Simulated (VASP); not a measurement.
# RbBiO3 (Pm-3m) in VASP: single point with PBEsol+D4

Aim: the single point of RbBiO3 with PBEsol+D4.

Everything below comes from runs of VASP 6.6.1. Logs are shortened: lines on timing, memory, paths and dates and some standing lists are left out, and cuts for length are marked.

### 1 The cell of the first run

The structure is cubic, space group Pm-3m (No. 221). Conventional cell: a = 4.260 Å, b = 4.260 Å, c = 4.260 Å, α = 90.00°, β = 90.00°, γ = 90.00°. Rb (site symmetry m-3m) has 12 O at 3.01 Å and 8 Bi at 3.69 Å within 4.0 Å. Within 2.8 Å of Bi (site symmetry m-3m) lie 6 O at 2.13 Å. O (site symmetry 4/mmm) has 2 Bi at 2.13 Å within 2.8 Å.

### 2 Single point, PBEsol+D4

INCAR

```
ALGO     = Normal         # electronic algorithm
EDIFF    = 1E-7           # SCF threshold, eV
ENCUT    = 520            # plane-wave cutoff, eV
GGA      = PS             # functional
ISIF     = 2              # what is computed and relaxed
ISMEAR   = -1             # smearing method
IVDW     = 13             # dispersion correction
LASPH    = T              # aspherical terms in the spheres
LCHARG   = F              # write CHGCAR
LREAL    = F              # projectors in reciprocal space
LWAVE    = F              # write WAVECAR
NBANDS   = 29             # bands
NELM     = 60             # most SCF steps
PREC     = Accurate       # precision mode
SIGMA    = 0.1            # smearing width, eV
```

KPOINTS

```
k-points
0
Gamma
  6 6 6
```

POSCAR

```
RbBiO3
1.0
    4.2598220000      0.0000000000      0.0000000000
    0.0000000000      4.2598220000      0.0000000000
    0.0000000000      0.0000000000      4.2598220000
Rb Bi O
1 1 3
Direct
    0.0000000000      0.0000000000      0.0000000000
    0.5000000000      0.5000000000      0.5000000000
    0.5000000000      0.5000000000      0.0000000000
    0.5000000000      0.0000000000      0.5000000000
    0.0000000000      0.5000000000      0.5000000000
```

Potentials or basis: VASP PAW PBE potentials, release 64 (Rb_sv, Bi_d, O).

Command:

```
$ cat potpaw_PBE.64/Rb_sv/POTCAR potpaw_PBE.64/Bi_d/POTCAR potpaw_PBE.64/O/POTCAR > POTCAR
$ mpirun -np 1 vasp_std > vasp.out
```

OUTCAR:

```text
EDIFF = 1E-7
   ENCUT = 520
   GGA = PS
   ISIF = 2
   ISMEAR = -1
   IVDW = 13
   LASPH = T
   LREAL = F
   NELM = 60
   PREC = Accurate

 ion  position               nearest neighbor table
   1  0.000  0.000  0.000-   3 3.01   4 3.01   5 3.01   4 3.01   5 3.01   3 3.01   5 3.01   5 3.01
                             3 3.01   4 3.01   4 3.01   3 3.01   2 3.69   2 3.69   2 3.69   2 3.69
   2  0.500  0.500  0.500-   3 2.13   4 2.13   5 2.13   3 2.13   4 2.13   5 2.13   1 3.69   1 3.69
                             1 3.69   1 3.69   1 3.69   1 3.69   1 3.69   1 3.69
   3  0.500  0.500  0.000-   2 2.13   2 2.13   1 3.01   1 3.01   1 3.01   1 3.01
   4  0.500  0.000  0.500-   2 2.13   2 2.13   1 3.01   1 3.01   1 3.01   1 3.01
   5  0.000  0.500  0.500-   2 2.13   2 2.13   1 3.01   1 3.01   1 3.01   1 3.01

  LATTYP: Found a simple cubic cell.
 ALAT       =     4.2598220000

  Lattice vectors:

 A1 = (   4.2598220000,   0.0000000000,   0.0000000000)
 A2 = (   0.0000000000,   4.2598220000,   0.0000000000)
 A3 = (   0.0000000000,   0.0000000000,   4.2598220000)

Analysis of symmetry for initial positions (statically):
=====================================================================
 Subroutine PRICEL returns:
 Original cell was already a primitive cell.

 Routine SETGRP: Setting up the symmetry group for a
 simple cubic supercell.

 Subroutine GETGRP returns: Found 48 space group operations
[... 9 lines left out ...]

 Routine SETGRP: Setting up the symmetry group for a
 simple cubic supercell.

 Subroutine GETGRP returns: Found 48 space group operations
[... 11 lines left out ...]
                                     Primitive cell

  volume of cell :      77.2991

  direct lattice vectors                    reciprocal lattice vectors
     4.259822000  0.000000000  0.000000000     0.234751593  0.000000000  0.000000000
     0.000000000  4.259822000  0.000000000     0.000000000  0.234751593  0.000000000
     0.000000000  0.000000000  4.259822000     0.000000000  0.000000000  0.234751593

  length of vectors
     4.259822000  4.259822000  4.259822000     0.234751593  0.234751593  0.234751593

  position of ions in fractional coordinates (direct lattice)
     0.000000000  0.000000000  0.000000000
     0.500000000  0.500000000  0.500000000
     0.500000000  0.500000000  0.000000000
     0.500000000  0.000000000  0.500000000
     0.000000000  0.500000000  0.500000000

  ion indices of the primitive-cell ions
   primitive index   ion index
                 1           1
                 2           2
                 3           3
                 4           4
[... 67 lines left out ...]
   NELM   =     60;   NELMIN=  2; NELMDL= -5     # of ELM steps
   EDIFF  = 0.1E-06   stopping-criterion for ELM
   LREAL  =      F    real-space projection
   EDIFFG = 0.1E-05   stopping-criterion for IOM
   NSW    =      0    number of steps for IOM
   IBRION =     -1    ionic relax: 0-MD 1-quasi-New 2-CG
   NFREE  =      0    steps in history (QN), initial steepest desc. (CG)
   ISIF   =      2    stress and relaxation
   ISYM   =      2    0-nonsym 1-usesym 2-fastsym
   POTIM  = 0.5000    time-step for ionic-motion
   TEBEG  =    0.0;   TEEND  =   0.0 temperature during run
   PSTRESS=    0.0 pullay stress
   NELECT =      42.0000    total number of electrons
   NUPDOWN=      -1.0000    fix difference up-down
   EMIN   =  10.00;   EMAX   =-10.00  energy-range for DOS
   EFERMI =   0.00;   METHOD = LEGACY
   ISMEAR =    -1;   SIGMA  =   0.10  broadening in eV -4-tet -1-fermi 0-gaus
   EFERMI_NEDOS =   21; number of points for ismear=-14 and -15
   IALGO  =     38    algorithm
   IMIX   =      4    mixing-type and parameters
     AMIX     =   0.40;   BMIX     =  1.00
     AMIX_MAG =   1.60;   BMIX_MAG =  1.00
  volume/ion in A,a.u.               =      15.46       104.33
  Fermi-wavevector in a.u.,A,eV,Ry     =   1.335877  2.524442 24.280513  1.784567
  Thomas-Fermi vector in A             =   2.464547
   LORBIT       =      0    0 simple, 1 ext, 2 COOP (PROOUT), +10 PAW based schemes
   GGA     = PS    functional components
   LHFCALC =     F    Hartree Fock is set to
   AEXX    =    0.0000 exact exchange contribution
   IVDW    =    13    specifies the selected vdW correction
   LEPSILON=     F    determine dielectric tensor
   LRPA    =     F    only Hartree local field effects (RPA)
 non-spin polarized calculation
  energy-cutoff  :      520.00
  volume of cell :       77.30
 maximum number of plane-waves:      2103
 NGX is ok and might be reduce to    32
   NGX = 15   NGY = 15   NGZ = 15

 number of electron      41.9999998 magnetization

 Free energy of the ion-electron system (eV)
  ---------------------------------------------------
  ext. energy  EPLUGINS =         0.00000000
  ---------------------------------------------------
  free energy    TOTEN  =       -26.52679757 eV

  energy without entropy =      -26.46532929  energy(sigma->0) =      -26.49606343

 E-fermi :   2.6207     XC(G=0): -10.5636

 val. band max:        2.5229178187   @ k =   0.5000   0.3333   0.3333
 cond. band min:       2.6287121288   @ k =   0.5000   0.5000   0.0000
 fundamental gap:      0.1057943102
 Fermi energy:         2.6207159807

 k-point     1 :       0.0000    0.0000    0.0000
  band No.  band energies     occupation
      1     -21.0050      2.00000
      2     -19.6915      2.00000
      3     -19.6915      2.00000
      4     -19.0854      2.00000
      5     -19.0854      2.00000
      6     -19.0854      2.00000
[... 629 lines left out ...]
     28      14.0304      0.00000
     29      14.0304      0.00000

------------------------ aborting loop because EDIFF is reached ----------------------------------------

  DFT-D4 for vdW energy calculation

  Edisp (eV):   -0.60088

  FORCE on cell =-STRESS in cart. coord.  units (eV):
  Direction    XX          YY          ZZ          XY          YZ          ZX
  --------------------------------------------------------------------------------------
  -------------------------------------------------------------------------------------
  Total      -0.59562    -0.59562    -0.59562    -0.00000    -0.00000     0.00000
  in kB     -12.34545   -12.34545   -12.34545    -0.00000    -0.00000     0.00000
  external pressure =      -12.35 kB  Pullay stress =        0.00 kB

 VOLUME and BASIS-vectors are now :
 -----------------------------------------------------------------------------
  energy-cutoff  :      520.00
  volume of cell :       77.30
      direct lattice vectors                 reciprocal lattice vectors
     4.259822000  0.000000000  0.000000000     0.234751593  0.000000000  0.000000000
     0.000000000  4.259822000  0.000000000     0.000000000  0.234751593  0.000000000
     0.000000000  0.000000000  4.259822000     0.000000000  0.000000000  0.234751593

 POSITION                                       TOTAL-FORCE (eV/Angst)
 -----------------------------------------------------------------------------------
      0.00000      0.00000      0.00000         0.000000      0.000000      0.000000
      2.12991      2.12991      2.12991         0.000000      0.000000      0.000000
      2.12991      2.12991      0.00000         0.000000      0.000000      0.000000
      2.12991      0.00000      2.12991         0.000000      0.000000      0.000000
      0.00000      2.12991      2.12991         0.000000      0.000000      0.000000
 -----------------------------------------------------------------------------------
    total drift:                                0.000000     -0.000000     -0.000000

  FREE ENERGIE OF THE ION-ELECTRON SYSTEM (eV)
  ---------------------------------------------------
  free  energy   TOTEN  =       -27.1276814191 eV

  energy  without entropy=      -27.0662131328  energy(sigma->0) =      -27.09694728
```

OSZICAR:

```text
N       E                     dE             d eps       ncg     rms          rms(c)
DAV:   1     0.434726661607E+03    0.43473E+03   -0.22258E+04  1160   0.164E+03
DAV:   2     0.121734127805E+02   -0.42255E+03   -0.40485E+03  1306   0.434E+02
DAV:   3    -0.290731354399E+02   -0.41247E+02   -0.40709E+02  1399   0.142E+02
DAV:   4    -0.306018677250E+02   -0.15287E+01   -0.15199E+01  1689   0.270E+01
DAV:   5    -0.306440461299E+02   -0.42178E-01   -0.42151E-01  1568   0.370E+00    0.119E+01
DAV:   6    -0.265843178046E+02    0.40597E+01   -0.14237E+01  1640   0.472E+01    0.556E+00
DAV:   7    -0.265754588897E+02    0.88589E-02   -0.13470E+00  1300   0.668E+00    0.300E+00
DAV:   8    -0.265380374785E+02    0.37421E-01   -0.25962E-01  1420   0.360E+00    0.715E-01
DAV:   9    -0.265262215903E+02    0.11816E-01   -0.40356E-02  1725   0.161E+00    0.166E-01
DAV:  10    -0.265267561296E+02   -0.53454E-03   -0.35311E-03  1363   0.361E-01    0.427E-02
DAV:  11    -0.265267993410E+02   -0.43211E-04   -0.14281E-04  1743   0.947E-02    0.145E-02
DAV:  12    -0.265267979138E+02    0.14272E-05   -0.11093E-05  1599   0.306E-02    0.433E-03
DAV:  13    -0.265267976247E+02    0.28905E-06   -0.56141E-07  1453   0.488E-03    0.113E-03
DAV:  14    -0.265267975719E+02    0.52891E-07   -0.12466E-07   906   0.517E-03
   1 F= -.27127681E+02 E0= -.27096947E+02  d E =-.614683E-01
```

It took 56 s on 1 thread of AMD EPYC 7R43 (Zen 3), shared host; peak memory 0.16 GiB.

What came out:

```
Free energy                : -27.1277 eV
Pressure                   : -1.2 GPa
Band gap on the k mesh     : zero (band 21 reaches 2.66 eV, above the bottom of band 22 at 1.94 eV)
Dispersion energy per atom : -0.120 eV
```

Levels at points of the mesh, in eV from the Fermi level:
| k point | band 18 | band 19 | band 20 | band 21 | band 22 | band 23 | band 24 | band 25 |
| --- | --- | --- | --- | --- | --- | --- | --- | --- |
| (0.00, 0.00, 0.00) | -0.83 | -0.83 | -0.68 | -0.68 | -0.68 | 7.02 | 7.67 | 7.67 |
| (0.50, 0.00, 0.00) | -0.98 | -0.98 | -0.83 | -0.83 | 1.71 | 7.25 | 9.04 | 9.28 |
| (0.50, 0.50, 0.00) | -1.15 | -1.15 | -1.05 | 0.01 | 3.53 | 6.56 | 6.56 | 8.86 |
| (0.50, 0.50, 0.50) | -1.04 | 0.04 | 0.04 | 0.04 | 4.95 | 4.95 | 4.95 | 5.11 |

Caveat: the PAW data sets were made with another functional, which shifts forces and pressure a little; spin-orbit coupling is left out, which moves the levels of the heavy elements; pairwise dispersion overbinds metals, which lowers pressure and volume.
